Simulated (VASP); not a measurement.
# La (P6_3/mmc) in VASP: single point with PBE

Aim: the single point of La with PBE.

Program: VASP 6.6.1. These are calculated values, not measurements. Logs are shortened: lines on timing, memory, paths and dates and some standing lists are left out, and cuts for length are marked.

**1. Starting point**

Symmetry: P6_3/mmc, No. 194, hexagonal system. The conventional cell has a = 3.770 Å, b = 3.770 Å, c = 12.159 Å, α = 90.00°, β = 90.00°, γ = 120.00°. La (site symmetry -3m) has 12 La at 3.74 to 3.77 Å as nearest neighbours. La (site symmetry -6m2) has 12 La at 3.74 to 3.77 Å as nearest neighbours.

**2. Single point, PBE, non-collinear spin, zero start, spin-orbit coupling**

The input, INCAR:

```
ALGO = Normal
EDIFF = 1E-6
ENCUT = 520
GGA = PE
GGA_COMPAT = F
ISIF = 2
ISMEAR = -1
KPAR = 4
LASPH = T
LCHARG = T
LMAXMIX = 6
LORBIT = 11
LORBMOM = T
LREAL = F
LSORBIT = T
LVHAR = T
LWAVE = F
MAGMOM = 0 0 0 0 0 0 0 0 0 0 0 0
NBANDS = 58
NELM = 150
PREC = Accurate
SIGMA = 0.1
```

The input, KPOINTS:

```
k-points
0
Gamma
  12 12 4
```

The input, POSCAR:

```
La
1.0
    3.7700000000      0.0000000000      0.0000000000
   -1.8850000000      3.2649157723      0.0000000000
    0.0000000000      0.0000000000     12.1590000000
La
4
Direct
    0.0000000000      0.0000000000      0.0000000000
    0.3333333333      0.6666666667      0.2500000000
    0.0000000000      0.0000000000      0.5000000000
    0.6666666667      0.3333333333      0.7500000000
```

Potentials or basis: VASP PAW PBE potentials, release 64 (La).

Command:

```
> cat potpaw_PBE.64/La/POTCAR > POTCAR
> mpirun -np 4 vasp_ncl > vasp.out
```

OUTCAR:

```text
EDIFF = 1E-6
   ENCUT = 520
   GGA = PE
   ISIF = 2
   ISMEAR = -1
   LASPH = T
   LORBIT = 11
   LREAL = F
   LSORBIT = T
   NELM = 150
   PREC = Accurate

 ion  position               nearest neighbor table
   1  0.000  0.000  0.000-
   2  0.333  0.667  0.250-
   3  0.000  0.000  0.500-
   4  0.667  0.333  0.750-

  LATTYP: Found a hexagonal cell.
 ALAT       =     3.7700000000
 C/A-ratio  =     3.2251989390

  Lattice vectors:

 A1 = (   3.7700000000,   0.0000000000,   0.0000000000)
 A2 = (  -1.8850000000,   3.2649157723,   0.0000000000)
 A3 = (   0.0000000000,   0.0000000000,  12.1590000000)

Analysis of symmetry for initial positions (statically):
=====================================================================
 Subroutine PRICEL returns:
 Original cell was already a primitive cell.

 Routine SETGRP: Setting up the symmetry group for a
 hexagonal supercell.

 Subroutine GETGRP returns: Found 24 space group operations
 (whereof 12 operations were pure point group operations)
 out of a pool of 24 trial point group operations.

The static configuration has the point symmetry D_3d.
 The point group associated with its full space group is D_6h.

Analysis of symmetry for dynamics (positions and initial velocities):
=====================================================================
 Subroutine PRICEL returns:
 Original cell was already a primitive cell.

 Routine SETGRP: Setting up the symmetry group for a
 hexagonal supercell.

 Subroutine GETGRP returns: Found 24 space group operations
 (whereof 12 operations were pure point group operations)
 out of a pool of 24 trial point group operations.

The dynamic configuration has the point symmetry D_3d.
 The point group associated with its full space group is D_6h.

Analysis of structural, dynamic, and magnetic symmetry:
=====================================================================
 Subroutine PRICEL returns:
 Original cell was already a primitive cell.

 Routine SETGRP: Setting up the symmetry group for a
 hexagonal supercell.

 Subroutine GETGRP returns: Found 24 space group operations
 (whereof 12 operations were pure point group operations)
 out of a pool of 24 trial point group operations.

The overall configuration has the point symmetry D_3d.
 The point group associated with its full space group is D_6h.

 Subroutine INISYM returns: Found 24 space group operations
 (whereof 12 operations are pure point group operations),
 and found     1 'primitive' translations

----------------------------------------------------------------------------------------

                                     Primitive cell

  volume of cell :     149.6619

  direct lattice vectors                    reciprocal lattice vectors
     3.770000000  0.000000000  0.000000000     0.265251989  0.153143307  0.000000000
    -1.885000000  3.264915772  0.000000000     0.000000000  0.306286615  0.000000000
     0.000000000  0.000000000 12.159000000     0.000000000  0.000000000  0.082243606

  length of vectors
     3.770000000  3.770000000 12.159000000     0.306286615  0.306286615  0.082243606

  position of ions in fractional coordinates (direct lattice)
     0.000000000  0.000000000  0.000000000
     0.333333333  0.666666667  0.250000000
     0.000000000  0.000000000  0.500000000
     0.666666667  0.333333333  0.750000000

  ion indices of the primitive-cell ions
   primitive index   ion index
                 1           1
                 2           2
                 3           3
                 4           4

----------------------------------------------------------------------------------------

 KPOINTS: k-points

Automatic generation of k-mesh.
 Grid dimensions read from file:
 generate k-points for:   12   12    4

 Generating k-lattice:

  Cartesian coordinates                     Fractional coordinates (reciprocal lattice)
     0.022104332  0.012761942  0.000000000     0.083333333  0.000000000  0.000000000
     0.000000000  0.025523885  0.000000000     0.000000000  0.083333333  0.000000000
     0.000000000  0.000000000  0.020560901     0.000000000  0.000000000  0.250000000

  Length of vectors
     0.025523885  0.025523885  0.020560901

  Shift w.r.t. Gamma in fractional coordinates (k-lattice)
     0.000000000  0.000000000  0.000000000

 Subroutine IBZKPT returns following result:
 ===========================================
[... 66 lines left out ...]
   IMIX   =      4    mixing-type and parameters
     AMIX     =   0.40;   BMIX     =  1.00
     AMIX_MAG =   1.60;   BMIX_MAG =  1.00
  volume/ion in A,a.u.               =      37.42       252.49
  Fermi-wavevector in a.u.,A,eV,Ry     =   1.088567  2.057094 16.122618  1.184979
  Thomas-Fermi vector in A             =   2.224752
   LORBIT       =     11    0 simple, 1 ext, 2 COOP (PROOUT), +10 PAW based schemes
   GGA     = PE    functional components
   LHFCALC =     F    Hartree Fock is set to
   AEXX    =    0.0000 exact exchange contribution
   IVDW    =     0    specifies the selected vdW correction
   LEPSILON=     F    determine dielectric tensor
   LRPA    =     F    only Hartree local field effects (RPA)
  energy-cutoff  :      520.00
  volume of cell :      149.66
 maximum number of plane-waves:      8124
 NGX is ok and might be reduce to    28
   NGX = 13   NGY = 13   NGZ = 45

 number of electron      44.0000000 magnetization       0.0000000      0.0000000      0.0000000

 number of electron      44.0000000 magnetization       0.0000000     -0.0000000      0.0000000

 number of electron      44.0000000 magnetization      -0.0000000      0.0000000     -0.0000000

 Free energy of the ion-electron system (eV)
  ---------------------------------------------------
  ext. energy  EPLUGINS =         0.00000000
  ---------------------------------------------------
  free energy    TOTEN  =       -20.84215478 eV

  energy without entropy =      -20.62506183  energy(sigma->0) =      -20.73360830

 E-fermi :   7.7962     XC(G=0):  -9.5321

 val. band max:        7.7927890723   @ k =   0.1667   0.0833   0.0000
 cond. band min:       7.7988088066   @ k =   0.0833   0.0833   0.0000
 fundamental gap:      0.0060197343
 Fermi energy:         7.7962241641

 k-point     1 :       0.0000    0.0000    0.0000
  band No.  band energies     occupation
      1     -25.0777      1.00000
      2     -25.0777      1.00000
      3     -24.9839      1.00000
      4     -24.9839      1.00000
      5     -24.9751      1.00000
      6     -24.9751      1.00000
[... 1405 lines left out ...]
     55       9.1689      0.00000
     56       9.1951      0.00000

 [... further k-points ...]

 [bands above 56 left out]

------------------------ aborting loop because EDIFF is reached ----------------------------------------

  FORCE on cell =-STRESS in cart. coord.  units (eV):
  Direction    XX          YY          ZZ          XY          YZ          ZX
  --------------------------------------------------------------------------------------
  -------------------------------------------------------------------------------------
  Total       -0.0587985     -0.0587985     -0.1800302      0.0000000      0.0000000     -0.0000000
  in kB       -0.6294568     -0.6294568     -1.9272794      0.0000000      0.0000000     -0.0000000
  external PRESSURE =      -1.0620644 kB  Pullay stress =       0.0000000 kB

 VOLUME and BASIS-vectors are now :
 -----------------------------------------------------------------------------
  energy-cutoff  :      520.00
  volume of cell :      149.66
      direct lattice vectors                 reciprocal lattice vectors
     3.770000000  0.000000000  0.000000000     0.265251989  0.153143307  0.000000000
    -1.885000000  3.264915772  0.000000000     0.000000000  0.306286615  0.000000000
     0.000000000  0.000000000 12.159000000     0.000000000  0.000000000  0.082243606

 POSITION                                       TOTAL-FORCE (eV/Angst)
 -----------------------------------------------------------------------------------
      0.00000      0.00000      0.00000        -0.000000      0.000000     -0.000000
     -0.00000      2.17661      3.03975         0.000000     -0.000000      0.000000
      0.00000      0.00000      6.07950        -0.000000      0.000000     -0.000000
      1.88500      1.08831      9.11925        -0.000000      0.000000     -0.000000
 -----------------------------------------------------------------------------------
    total drift:                               -0.000000      0.000000      0.000000

  FREE ENERGIE OF THE ION-ELECTRON SYSTEM (eV)
  ---------------------------------------------------
  free  energy   TOTEN  =       -20.8421547821 eV

  energy  without entropy=      -20.6250618260  energy(sigma->0) =      -20.73360830

 orbital moment (x)

 # of ion     p       d       f       tot
 ------------------------------------------------
  1         0.000  -0.000   0.000  -0.000
  2        -0.000   0.000   0.000   0.000
  3        -0.000   0.000  -0.000   0.000
  4         0.000   0.000  -0.000   0.000
 ------------------------------------------------
           -0.000   0.000  -0.000   0.000

 orbital moment (y)

 # of ion     p       d       f       tot
 ------------------------------------------------
  1        -0.000   0.000  -0.000  -0.000
  2         0.000  -0.000   0.000  -0.000
  3         0.000   0.000  -0.000  -0.000
  4         0.000   0.000   0.000   0.000
 ------------------------------------------------
            0.000  -0.000  -0.000  -0.000

 orbital moment (z)

 # of ion     p       d       f       tot
 ------------------------------------------------
  1         0.000   0.000  -0.000  -0.000
  2         0.000   0.000   0.000   0.000
  3         0.000   0.000  -0.000  -0.000
  4         0.000   0.000   0.000   0.000
 ------------------------------------------------
            0.000   0.000   0.000   0.000

 Spin-Orbit-Coupling matrix elements

 Ion:    1  E_soc:     -0.5974415
 l=   1
     0.0000000    -0.0984265    -0.0984736
    -0.0984265     0.0000000    -0.0984265
    -0.0984736    -0.0984265     0.0000000
 l=   2
     0.0000000    -0.0002077     0.0000000    -0.0002077    -0.0008359
    -0.0002077     0.0000000    -0.0005645    -0.0001764    -0.0002077
     0.0000000    -0.0005645     0.0000000    -0.0005645     0.0000000
    -0.0002077    -0.0001764    -0.0005645     0.0000000    -0.0002077
    -0.0008359    -0.0002077     0.0000000    -0.0002077     0.0000000
 l=   3
     0.0000000    -0.0000227     0.0000000     0.0000000     0.0000000    -0.0000227    -0.0000828
    -0.0000227     0.0000000    -0.0000214     0.0000000    -0.0000214    -0.0000582    -0.0000100
     0.0000000    -0.0000214     0.0000000    -0.0000618    -0.0000065    -0.0000214     0.0000000
     0.0000000     0.0000000    -0.0000618     0.0000000    -0.0000618     0.0000000     0.0000000
[... 49 lines left out ...]
 l=   2
     0.0000000    -0.0002158     0.0000000    -0.0002158    -0.0007656
    -0.0002158     0.0000000    -0.0006186    -0.0002482    -0.0002158
     0.0000000    -0.0006186     0.0000000    -0.0006186     0.0000000
    -0.0002158    -0.0002482    -0.0006186     0.0000000    -0.0002158
    -0.0007656    -0.0002158     0.0000000    -0.0002158     0.0000000
 l=   3
     0.0000000    -0.0000199     0.0000000     0.0000000     0.0000000    -0.0000199    -0.0000820
    -0.0000199     0.0000000    -0.0000195     0.0000000    -0.0000195    -0.0000397    -0.0000105
     0.0000000    -0.0000195     0.0000000    -0.0000672    -0.0000063    -0.0000195     0.0000000
     0.0000000     0.0000000    -0.0000672     0.0000000    -0.0000672     0.0000000     0.0000000
     0.0000000    -0.0000195    -0.0000063    -0.0000672     0.0000000    -0.0000195     0.0000000
    -0.0000199    -0.0000397    -0.0000195     0.0000000    -0.0000195     0.0000000    -0.0000105
    -0.0000820    -0.0000105     0.0000000     0.0000000     0.0000000    -0.0000105     0.0000000

 total charge

# of ion       s       p       d       f       tot
--------------------------------------------------
    1        2.065   5.554   0.884   0.088   8.592
    2        2.067   5.560   0.877   0.081   8.585
    3        2.065   5.554   0.884   0.088   8.592
    4        2.067   5.560   0.877   0.081   8.585
--------------------------------------------------
tot          8.265  22.229   3.522   0.338  34.354

 magnetization (x)

# of ion       s       p       d       f       tot
--------------------------------------------------
    1        0.000   0.000   0.000   0.000   0.000
    2        0.000   0.000  -0.000   0.000  -0.000
    3        0.000  -0.000   0.000  -0.000   0.000
    4       -0.000   0.000  -0.000   0.000  -0.000
--------------------------------------------------
tot         -0.000   0.000  -0.000  -0.000  -0.000

 magnetization (y)

# of ion       s       p       d       f       tot
--------------------------------------------------
    1        0.000  -0.000  -0.000  -0.000   0.000
    2       -0.000   0.000   0.000   0.000   0.000
    3        0.000   0.000   0.000   0.000   0.000
    4       -0.000   0.000   0.000  -0.000  -0.000
--------------------------------------------------
tot          0.000  -0.000  -0.000  -0.000   0.000

 magnetization (z)

# of ion       s       p       d       f       tot
--------------------------------------------------
    1       -0.000   0.000   0.000  -0.000  -0.000
    2        0.000   0.000   0.000   0.000   0.000
    3        0.000   0.000   0.000  -0.000   0.000
    4        0.000   0.000   0.000   0.000   0.000
--------------------------------------------------
tot         -0.000   0.000   0.000  -0.000   0.000
```

Run time: 6.5 min. Hardware: 4 MPI ranks of Intel Xeon 6975P-C (Granite Rapids), shared host; peak memory 1 GiB.

Results:

- Free energy: -20.8422 eV
- Pressure: -0.1 GPa
- Net moment: 0.00 μB per cell
- Valence electrons inside the program's atomic spheres: La 8.59

Moments on the atoms (μB; x, y, z):
```
La  0.00 0.00 0.00
La  0.00 0.00 0.00
La  0.00 0.00 0.00
La  0.00 0.00 0.00
```
